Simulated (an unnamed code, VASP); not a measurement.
**Zn (Zinc): VASP beside the unnamed code**

Wanted: the spread between two codes on one cell, functional and k mesh. The structure shown is the end of the unnamed-code relaxation below.

Program: the unnamed code. Level of theory: plane waves, with VASP 6.6.1 beside it; PBEsol. Results are calculated unless marked as measured.

### 1. The structure

It takes space group P6_3/mmc (No. 194, hexagonal). The conventional cell has a = 2.539 Å, b = 2.539 Å, c = 4.996 Å, α = 90.00°, β = 90.00°, γ = 120.00°. Nearest to Zn lie 6 Zn at 2.54 Å.

### 2. The unnamed code: relaxation, PBEsol

The unnamed code runs on its PAW soft_1 files.

This run makes the geometry at which the two programs are then compared.

input.yaml

```yaml
crystal:
  lattice:
    - [2.5388264494, 0.0, 0.0]
    - [-1.2694132247, 2.198688201, 0.0]
    - [0.0, 0.0, 4.9649064553]
  atoms:
    - { symbol: Zn, position: [0.3333333333, 0.6666666667, 0.25] }
    - { symbol: Zn, position: [0.6666666667, 0.3333333333, 0.75] }
kpoints:
  mp_grid: { grid: [18, 18, 8] }
hamiltonian:
  xc: pbesol
  pseudopotentials: { kind: paw, paw: { folder: soft_1 }, xc_functional: pbe }
scf:
  occupations: { method: methfessel_paxton, width: 0.2 }
output:
  forces: true
  stress: true
  eigenvalues: true
relax:
  adjacent_minimum: "off"
  f_tol: 0.001
  max_steps: 60
  cell: { stress_tol: 0.01, fix: [a, b, gamma] }
```

The run is started by

```sh
dft run input.yaml --threads 4 --pin off --max-ram 10240MiB --backend cpu --events-out ev --progress --plain --runs-dir out
```

Numbers of over 12 decimals in the logs are rounded to 6 here.

The program printed:

```text
Engine: dft, aarch64-unknown-linux-gnu
Pseudopotentials: kind: paw
Pseudopotential: Zn, paw, valence charge 12, recommended cutoff 420 eV (normal), soft_1/Zn.paw
Functional definition: PBEsol
  exchange = pbesol_x
  correlation = pbesol_c
Crystal: 2 atoms, lattice volume = 27.715 Å³
Basis set: ecut = 420 eV, 527 PW (Γ), exchange–correlation on 36×36×72 points (8 copies of the dense FFT grid, shifted against one another)
Bands: 16, of which v1, the nominal top of the filled ones, is band 12 counted from 1 (11 counted from 0)
Symmetry: 24 space group operations
Space group: P63/mmc (ITA 194), of the structure as read, at distance tolerance 3.0e-5 Å
k-points: 185 of 2592
Non-local potential: Zn, projectors of the file, l = 0: 2, l = 1: 2, l = 2: 3, l = 3: 1
PAW form: soft (Blöchl's): semilocal exchange-correlation on the pseudo side does not see the compensation charge
PAW frozen core: Zn, regenerated for the run's functional, and the local potential with it (the file was generated under x = pbe(κ = 0.804, μ = 0.219515), c = pbe(β = 0.066725))
PAW one-centre angular grid: Zn, 590 points (default); XC on 64 Gauss nodes
Initial density: superposition of atomic densities (chi_scale 0.1, normalization cell)
Initial wavefunctions: pseudopotential atomic-orbital guess
Functional: x = pbesol(κ = 0.804, μ = 0.123457), c = pbesol(β = 0.046)
SCF iter   1: F=—  HF=-6562.124816 eV  |F-HF|=—  |Δ(HF+E_count)|=         —  Δρ=7.37e-2  dr2=1.09e0  ethr=3.10e-3  ⟨swp⟩=5.7  Hψ=17600  notcnv=0
preconditioner: auto → none  [metal: Δε(μ)=0.023 eV  Ē_g=13.010 eV  σ=0.200 eV  W_gap=0.10  n_scr=4 (ndim 8)  ℏωp=34.6 eV  f_vac=0.000  D(μ)=0.27/eV (n_scr^D=2)  sad-step TF]
SCF iter   2: F=—  HF=-6561.854427 eV  |F-HF|=—  |Δ(HF+E_count)|=   2.70e-1  S|Δr|=    0.00e0  Δρ=2.54e-2  dr2=8.32e-2  ethr=3.10e-3  ⟨swp⟩=2.0  Hψ=7309  notcnv=0  defer=6
SCF iter   3: F=—  HF=-6561.798694 eV  |F-HF|=—  |Δ(HF+E_count)|=   5.57e-2  S|Δr|=    0.00e0  Δρ=1.14e-2  dr2=2.52e-2  ethr=3.46e-4  ⟨swp⟩=2.0  Hψ=6881  notcnv=0  defer=6
SCF iter   4: F=—  HF=-6561.796377 eV  |F-HF|=—  |Δ(HF+E_count)|=   2.32e-3  S|Δr|=    0.00e0  Δρ=5.33e-3  dr2=2.33e-3  ethr=1.05e-4  ⟨swp⟩=2.1  Hψ=4782  notcnv=0  defer=6
SCF iter   5: F=—  HF=-6561.797463 eV  |F-HF|=—  |Δ(HF+E_count)|=   1.09e-3  S|Δr|=    0.00e0  Δρ=6.39e-4  dr2=3.33e-5  ethr=9.71e-6  ⟨swp⟩=2.0  Hψ=5311  notcnv=0  defer=6
SCF iter   6: F=—  HF=-6561.797477 eV  |F-HF|=—  |Δ(HF+E_count)|=   1.43e-5  S|Δr|=    0.00e0  Δρ=5.91e-5  dr2=3.25e-7  ethr=1.39e-7  ⟨swp⟩=2.0  Hψ=5169  notcnv=0  defer=6
SCF iter   7: F=-6561.797477 eV  HF=-6561.797477 eV  |F-HF|=2.75e-10  |Δ(HF+E_count)|=   8.63e-8  S|Δr|=    0.00e0  Δρ=2.69e-6  dr2=8.52e-10  ethr=4.17e-10  ⟨swp⟩=6.8  Hψ=15543  notcnv=0
SCF 1 converged in 7 iterations: F = -6561.797477 eV  dr2 = 8.52e-10
  greatest PAW one-centre occupation: 0.981 electrons in one spin orbital (limit 2), on the Zn atom at site 1 (counted from 0), in its partial waves of l = 2
relax step   1: F+E_penalty+E_count = -6561.79747721 eV  Δ(F+E_penalty+E_count) = +0.000e0 eV  max|allowed force component| = 2.961e-16 eV/Å  Δτ_max = 0.0000 Å  P = +4.076 GPa  Ω = 27.715 Å³  fix = [a, b, gamma]  reactions: a +5.677, b +5.677 GPa  (7 SCF iters, dr2 threshold 1.00e-7 eV, accepted)
[...]
relax step   2: F+E_penalty+E_count = -6561.79784057 eV  Δ(F+E_penalty+E_count) = -3.634e-4 eV  max|allowed force component| = 2.267e-16 eV/Å  Δτ_max = 0.0000 Å  P = +3.737 GPa  Ω = 27.847 Å³  energy of the carried Pulay correction = -8.471e-5 eV  fix = [a, b, gamma]  reactions: a +5.508, b +5.508 GPa  (4 SCF iters, dr2 threshold 2.00e-7 eV, accepted)
[...]
relax step   3: F+E_penalty+E_count = -6561.79783875 eV  Δ(F+E_penalty+E_count) = +1.823e-6 eV  max|allowed force component| = 2.082e-16 eV/Å  Δτ_max = 0.0000 Å  P = +3.642 GPa  Ω = 27.886 Å³  energy of the carried Pulay correction = -1.090e-4 eV  fix = [a, b, gamma]  reactions: a +5.467, b +5.467 GPa  (4 SCF iters, dr2 threshold 9.55e-8 eV, accepted)
[...]
relax step   4: F+E_penalty+E_count = -6561.79794628 eV  Δ(F+E_penalty+E_count) = -1.075e-4 eV  max|allowed force component| = 2.452e-16 eV/Å  Δτ_max = 0.0000 Å  P = +3.642 GPa  Ω = 27.886 Å³  fix = [a, b, gamma]  reactions: a +5.468, b +5.468 GPa  stress off target by 8.87e-3 GPa on what of the cell is left free  SCF on the basis re-selected at this cell (its energy is not comparable with the rows above)  (5 SCF iters)
basis re-selected at this cell: Δ(F+E_penalty+E_count) = -1.075e-4 eV, ΔP = -0.000 GPa vs the last step (what re-selecting the basis moved, of the pressure what is left beyond the Pulay correction that the steps carried, after the strain that the cell walked since its last selection, with what the two solves' SCF thresholds leave and, on support functions, any second-order correction that the steps lacked; it is no m [...]
SCF converged after 5 iterations
Stability not checked: this state was not tested for a lower state beside it, because cold or Methfessel-Paxton smearing, or corrected tetrahedra, fill the levels in a way that the test cannot read (fill_not_monotonic; see scf.lower_state_search)
Free energy (F): -6561.797946 eV
Harris-Foulkes:  -6561.797946 eV  (|F-HF|=9.09e-13)
Internal energy: -6561.799014 eV  (E = F + TS)
E sigma→0 (E₀):  -6561.798213 eV
Entropy (-TS):   0.001067 eV (0.534 meV/atom)
Fermi energy:    12.049278 eV
--- Per-component energies (eV) ---
  E_band       = 118.256247
  E_kinetic    = 298.095910
  E_local      = -3422.010412  (includes V_loc(G=0)·N_el)
  E_nonlocal   = 1634.366448
  E_hartree    = 1272.436483
  E_xc         = -157.583844
  E_vxc        = -105.423308  (∫ρ·V_xc dr)
  E_paw        = -3715.216066  (= ΣΔE_a)
  E_vpaw       = -831.644858  (= ΣTr[D̂ρ^β])
  E_aug_tail   = -0.000444  (compensation charges beyond the density's cutoff)
  E_ewald      = -2473.481801
  E_core_change = 1.594712  (= ΣΔE_core)
  E_smearing   = 0.001067  (= −TS)
  E_closure    = -0.000000  (closes the sum)
  Σ components = -6561.797946   (vs F -6561.797946, Δ=0.00e0)
--- Forces (eV/Å), atoms counted from 1 ---
  atom   1  Zn     0.00000000     0.00000000     0.00000000
  atom   2  Zn     0.00000000    -0.00000000     0.00000000
  max |Σ_I F_I| component: 3.70e-17 eV/Å
--- Stress (GPa, compression-positive) ---
        5.467502      -0.000000       0.000000
        0.000000       5.467502       0.000000
        0.000000       0.000000      -0.008870
  P = ⅓ Tr σ = 3.6420 GPa (36.420 kbar)
--- Band table (eV; the first three rows and the last of 185) ---
  k-point 0: bands = [... 8 lower, 4.7910, 4.9741, 4.9741, 7.7968, 8.5481, 24.4697, 28.4975, 31.9353]
  k-point 1: bands = [... 8 lower, 4.7997, 4.9686, 4.9686, 6.6871, 9.8718, 23.0279, 30.0548, 32.0293]
  k-point 2: bands = [... 8 lower, 4.8235, 4.9523, 4.9523, 5.5241, 11.6955, 20.6353, 32.3042, 32.3042]
  k-point 184: bands = [... 8 lower, 4.9286, 4.9286, 13.3958, 13.3958, 14.1764, 14.1764, 15.0438, 15.0438]
--- Relaxed structure (3 steps of the walk, 3 accepted, 1 SCFs on fresh bases) ---
  F+E_penalty+E_count = -6561.79794628 eV   max|allowed force component| = 2.452e-16 eV/Å   (the final SCF, on the basis selected at the relaxed cell)
  cell:  # Å, volume = 27.8858 Å³
    - [2.538826, 0, 0.0]
    - [-1.269413, 2.198688, 0.0]
    - [0.0, 0.0, 4.995580]
  atoms:
    - { symbol: Zn, position: [0.333333, 0.666667, 0.250000] }
    - { symbol: Zn, position: [0.666667, 0.333333, 0.75] }
```

Wall time 4.3 s (4 threads of Arm Neoverse V2, shared host); peak memory 0.38 GiB.

### 3. VASP: single point, PBEsol, pair 1

The same cell, functional, mesh and smearing now go to VASP, with its own data sets.

Lines of VASP's logs that name or quote its potential files are left out.

INCAR

```
SYSTEM = Zn
PREC = Accurate
ENCUT = 500
EDIFF = 1E-06
NELM = 120
ISMEAR = 1
SIGMA = 0.2
LREAL = .FALSE.
ALGO = Normal
GGA = PS
NBANDS = 18
LORBIT = 11
LWAVE = .FALSE.
LCHARG = .FALSE.
ISIF = 2
LASPH = .TRUE.
GGA_COMPAT = .FALSE.
KPAR = 2
```

POSCAR

```
Zn
1.0
    2.5388264494      0.0000000000      0.0000000000
   -1.2694132247      2.1986882010      0.0000000000
    0.0000000000      0.0000000000      4.9955803944
Zn
2
Direct
    0.3333333333      0.6666666667      0.2500000000
    0.6666666667      0.3333333333      0.7500000000
```

KPOINTS

```
Automatic mesh
0
Gamma
18 18 8
0 0 0
```

The projector-augmented-wave data sets are Zn (PBE family, release 64).

The run is started by

```sh
mpirun -np 2 vasp_std
```

The program printed:

```text
[banner, memory and clock lines left out]
running    2 mpi-ranks, on    1 nodes
 distrk:  each k-point on    1 cores,    2 groups
 distr:  one band on    1 cores,    1 groups

 POSCAR found type information on POSCAR Zn
 POSCAR found :  1 types and       2 ions
|                                                                             |
|               ----> ADVICE to this user running VASP <----                  |
|                                                                             |
|     You enforced a specific xc type in the INCAR file but a different       |
|     [... a line on the potential file left out ...]
|     I HOPE YOU KNOW WHAT YOU ARE DOING!                                     |
|                                                                             |

 LDA part: xc-table for (Slater+PW92), standard interpolation
 POSCAR, INCAR and KPOINTS ok, starting setup
 FFT: planning ... GRIDC
 FFT: planning ... GRID_SOFT
 FFT: planning ... GRID
 WAVECAR not read
 entering main loop
       N       E                     dE             d eps       ncg     rms          rms(c)
DAV:   1     0.104955879174E+03    0.10496E+03   -0.12255E+04  6924   0.211E+03
DAV:   2     0.577754117086E+00   -0.10438E+03   -0.10142E+03  6668   0.296E+02
DAV:   3    -0.348442864710E+01   -0.40622E+01   -0.40480E+01  7508   0.671E+01
DAV:   4    -0.350452592615E+01   -0.20097E-01   -0.20092E-01  7324   0.476E+00
DAV:   5    -0.350455027145E+01   -0.24345E-04   -0.24345E-04  7238   0.149E-01    0.515E+00
DAV:   6    -0.317556844780E+01    0.32898E+00   -0.13628E+00  7186   0.260E+01    0.352E+00
DAV:   7    -0.315798889403E+01    0.17580E-01   -0.50059E-02  8548   0.403E+00    0.182E+00
DAV:   8    -0.314963143769E+01    0.83575E-02   -0.25250E-03  9072   0.777E-01    0.601E-02
DAV:   9    -0.314959087995E+01    0.40558E-04   -0.30494E-04  8802   0.239E-01    0.305E-02
DAV:  10    -0.314959405558E+01   -0.31756E-05   -0.23892E-05  6946   0.464E-02    0.278E-03
DAV:  11    -0.314959395129E+01    0.10429E-06   -0.55032E-07  4406   0.912E-03
   1 F= -.31495940E+01 E0= -.31499504E+01  d E =0.106923E-02
```

From OUTCAR (step 3):

```text
ion  position               nearest neighbor table
   1  0.333  0.667  0.250-   2 2.90   2 2.90   2 2.90   2 2.90   2 2.90   2 2.90
   2  0.667  0.333  0.750-   1 2.90   1 2.90   1 2.90   1 2.90   1 2.90   1 2.90

  LATTYP: Found a hexagonal cell.
 ALAT       =     2.5388264494
 C/A-ratio  =     1.9676730544

 Subroutine GETGRP returns: Found 24 space group operations
 (whereof 12 operations were pure point group operations)

The static configuration has the point symmetry D_3d.
 The point group associated with its full space group is D_6h.

 Found    185 irreducible k-points:

   k-points           NKPTS =    185   k-points in BZ     NKDIM =    185   number of bands    NBANDS=     18

   dimension x,y,z NGX =    20 NGY =   20 NGZ =   36
   dimension x,y,z NGXF=    40 NGYF=   40 NGZF=   72

   ENCUT  =  500.0 eV  36.75 Ry    6.06 a.u.   4.63  4.63  9.11*2*pi/ulx,y,z

   NELECT =      24.0000    total number of electrons

 k-points in reciprocal lattice and weights: Automatic mesh
   0.00000000  0.00000000  0.00000000       0.000
   0.05555556  0.00000000  0.00000000       0.002
   0.11111111  0.00000000  0.00000000       0.002
   0.16666667  0.00000000  0.00000000       0.002
   0.22222222  0.00000000  0.00000000       0.002
   0.27777778 -0.00000000  0.00000000       0.002
   0.33333333  0.00000000  0.00000000       0.002
   0.38888889  0.00000000  0.00000000       0.002
   0.44444444  0.00000000  0.00000000       0.002
[...]
0.33333333  0.27777778  0.50000000       0.005
   0.33333333  0.33333333  0.50000000       0.001

 average (electrostatic) potential at core
       1 -36.3344       2 -36.3344

 E-fermi :   3.4647

 k-point     1 :       0.0000    0.0000    0.0000
  band No.  band energies     occupation
    ...
      9      -3.8221      2.00000
     10      -3.6398      2.00000
     11      -3.6398      2.00000
     12      -0.7869      2.00000
     13      -0.0537      2.00000
     14      15.9830      0.00000
     15      20.0706      0.00000
     16      23.4652      0.00000
     17      23.4652      0.00000
     18      24.3511      0.00000

 k-point     2 :       0.0556    0.0000    0.0000
  band No.  band energies     occupation
    ...
      9      -3.8318      2.00000
     10      -3.7190      2.00000
     11      -3.6398      2.00000
     12      -0.6055      2.00000
     13      -0.0091      2.00000
     14      16.1017      0.00000
     15      20.0587      0.00000
     16      21.3893      0.00000
     17      22.3582      0.00000
     18      23.5230      0.00000

 k-point     3 :       0.1111    0.0000    0.0000
  band No.  band energies     occupation
    ...
      9      -3.8600      2.00000
     10      -3.8588      2.00000
     11      -3.6410      2.00000
     12      -0.1129      2.00000
     13       0.1328      2.00000
     14      16.4501      0.00000
     15      18.3486      0.00000
     16      20.2147      0.00000
     17      20.8513      0.00000
     18      22.5555      0.00000

  Total        1.0722684      1.0722684      0.0552522      0.0000000      0.0000000      0.0000000
  in kB       61.6072037     61.6072037      3.1745184      0.0000000      0.0000000      0.0000000
  external PRESSURE =      42.1296419 kB  Pullay stress =       0.0000000 kB

  energy-cutoff  :      500.00
  volume of cell :       27.89
      direct lattice vectors                 reciprocal lattice vectors
     2.538826449  0.000000000  0.000000000     0.393882772  0.227408325  0.000000000
    -1.269413225  2.198688201  0.000000000     0.000000000  0.454816649  0.000000000
     0.000000000  0.000000000  4.995580394     0.000000000  0.000000000  0.200176941

 POSITION                                       TOTAL-FORCE (eV/Angst)
 -----------------------------------------------------------------------------------
     -0.00000      1.46579      1.24890         0.000000      0.000000      0.000000
      1.26941      0.73290      3.74669        -0.000000      0.000000     -0.000000
 -----------------------------------------------------------------------------------
    total drift:                               -0.000000      0.000000      0.000000

  FREE ENERGIE OF THE ION-ELECTRON SYSTEM (eV)
  ---------------------------------------------------
  free  energy   TOTEN  =        -3.1495939513 eV

  energy  without entropy=       -3.1506631818  energy(sigma->0) =       -3.14995036

 total charge
# of ion       s       p       d       tot
------------------------------------------
    1        0.617   0.527   9.724  10.867
    2        0.617   0.527   9.724  10.867
--------------------------------------------------
tot          1.233   1.054  19.448  21.735

[... 3 further parts left out ...]
```

The run ends at a pressure of 4.21 GPa.

### 4. Comparison

Known differences besides the potentials themselves: the cutoff is 420 eV in the unnamed code and 500 eV in VASP; the unnamed code makes its cores anew for this functional, VASP keeps those of its PBE data sets; the unnamed code's pressure holds a Pulay correction, VASP's none. Total energies have different zeros and are not compared.

Compared:

```csv
quantity,unnamed code,VASP,difference
pressure (GPa),3.64,4.21,-0.57
```

### 5. The unnamed code: relaxation, PBEsol

This run makes the geometry at which the two programs are then compared. The cell compared in this pair holds 27.49 Å³, against 27.89 Å³ for the pair before.

The structure compared here is the end of the unnamed-code relaxation.

input.yaml, as its differences from that of step 2:

```diff
@@ -2,5 +2,5 @@
   lattice:
-    - [2.5388264494, 0.0, 0.0]
-    - [-1.2694132247, 2.198688201, 0.0]
-    - [0.0, 0.0, 4.9649064553]
+    - [2.5129200571, 0.0, 0.0]
+    - [-1.2564600285, 2.1762526071, 0.0]
+    - [0.0, 0.0, 4.9955803944]
   atoms:
```

The run is started by

```sh
dft run input.yaml --threads 4 --pin off --max-ram 10240MiB --backend cpu --events-out ev --progress --plain --runs-dir out
```

The program printed:

```text
[...]
Crystal: 2 atoms, lattice volume = 27.320 Å³
Basis set: ecut = 420 eV, 539 PW (Γ), exchange–correlation on 36×36×72 points (8 copies of the dense FFT grid, shifted against one another)
Bands: 16, of which v1, the nominal top of the filled ones, is band 12 counted from 1 (11 counted from 0)
Symmetry: 24 space group operations
[...]
k-points: 185 of 2592
[...]
--- Relaxed structure (4 steps of the walk, 4 accepted, 1 SCFs on fresh bases) ---
[...]
cell:  # Å, volume = 27.4855 Å³
    - [2.512920, -2.88675495968023e-11, 2.823452495803668e-19]
    - [-1.256460, 2.176253, -1.4117262478737447e-19]
    - [5.612905946926482e-19, 0.0, 5.025914]
  atoms:
    - { symbol: Zn, position: [0.333333, 0.666667, 0.25] }
    - { symbol: Zn, position: [0.666667, 0.333333, 0.750000] }
[key lines of the parts left out:]
SCF converged after 6 iterations
Free energy (F): -6561.772098 eV
Fermi energy:    12.176692 eV
P = ⅓ Tr σ = 6.0443 GPa (60.443 kbar)
```

Wall time 5.1 s (4 threads of Arm Neoverse V2, shared host); peak memory 0.38 GiB.

### 6. VASP: single point, PBEsol, pair 2

The same cell, functional, mesh and smearing now go to VASP, with its own data sets.

INCAR is that of step 3.

POSCAR

```
Zn
1.0
    2.5129200571      0.0000000000      0.0000000000
   -1.2564600285      2.1762526071      0.0000000000
    0.0000000000      0.0000000000      5.0259143318
Zn
2
Direct
    0.3333333333      0.6666666667      0.2500000000
    0.6666666667      0.3333333333      0.7500000000
```

KPOINTS is that of step 3.

The run is started by

```sh
mpirun -np 2 vasp_std
```

The program printed:

```text
[banner, memory and clock lines left out]
running    2 mpi-ranks, on    1 nodes
[...]
[... a notice as in an earlier step ...]

 LDA part: xc-table for (Slater+PW92), standard interpolation
 POSCAR, INCAR and KPOINTS ok, starting setup
[...]
entering main loop
       N       E                     dE             d eps       ncg     rms          rms(c)
DAV:   1     0.104738654082E+03    0.10474E+03   -0.12268E+04  6900   0.212E+03
DAV:   2     0.610209606937E+00   -0.10413E+03   -0.10114E+03  6694   0.294E+02
DAV:   3    -0.346863296757E+01   -0.40788E+01   -0.40648E+01  7408   0.669E+01
DAV:   4    -0.348921573331E+01   -0.20583E-01   -0.20577E-01  7330   0.477E+00
[...]
DAV:   9    -0.312144280844E+01    0.38945E-04   -0.33148E-04  8788   0.244E-01    0.300E-02
DAV:  10    -0.312144516664E+01   -0.23582E-05   -0.24835E-05  6952   0.473E-02    0.300E-03
DAV:  11    -0.312144506813E+01    0.98506E-07   -0.65731E-07  4784   0.897E-03
   1 F= -.31214451E+01 E0= -.31217153E+01  d E =0.810839E-03
```

[end of part 1 of 2]

[Lines on the potential files, build, host, timing and source positions are cut from VASP's logs without a mark.]

[Logs are printed without paths, hosts, clocks, repeated set-up lines and the standing remarks that a program may print on its own settings, such as how far it seeks lower states.]

[Hosts, paths, dates, database ids (printed as entryN), source tags and the programs' standing remarks are cut or masked in the printed files.]

[VASP runs that did not converge can be left out without a line of their own.]
